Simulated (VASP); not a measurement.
Here is a VASP 6.6.1 calculation.

File INCAR:

```
SYSTEM = LaAs
  PREC = Accurate
  ENCUT = 520
  EDIFF = 1E-6
  ISMEAR = -1
  SIGMA = 0.05
  LREAL = .False.
  LASPH = .True.
  NELM = 100
  ALGO = Normal
  ISIF = 2
  LWAVE = .False.
  LCHARG = .False.
  GGA = PS
  NBANDS = 15
```

The input KPOINTS:

```
Automatic mesh
0
Gamma
  12 12 12
  0 0 0
```

Contents of POSCAR:

```
LaAs
1.0
    0.0000000000      3.0931250000      3.0625000000
    3.0931250000      0.0000000000      3.0625000000
    3.0931250000      3.0931250000      0.0000000000
La As
1 1
Direct
    0.0000000000      0.0000000000      0.0000000000
    0.5000000000      0.5000000000      0.5000000000
```

Potentials or basis: VASP PAW PBE potentials, release 64 (La, As).

The run is started by

```sh
$ cat potpaw_PBE.64/La/POTCAR potpaw_PBE.64/As/POTCAR > POTCAR
$ mpirun -np 1 vasp_std > vasp.out
```

Task: What does it give for the band gap on the k mesh?

Result: Zero (band 8 reaches 5.95 eV, above the bottom of band 9 at 5.63 eV).

Task: Predict the pressure.

Result: -1.8 GPa.

Stress tensor (GPa, compression positive):
```
-2.23  0.00  0.00
 0.00 -2.23  0.00
 0.00  0.00 -0.93
```

Caveat: the cell differs from its parent crystal (equal xx and yy strain of +1 %); the PAW data sets were made with another functional, which shifts forces and pressure a little; spin-orbit coupling is left out, which moves the levels of the heavy elements.

The PBEsol single point behind this (2 atoms in its input) took 3.2 min of wall time on one MPI rank of AMD EPYC 9R45 (Zen 5). The host was shared with other jobs.
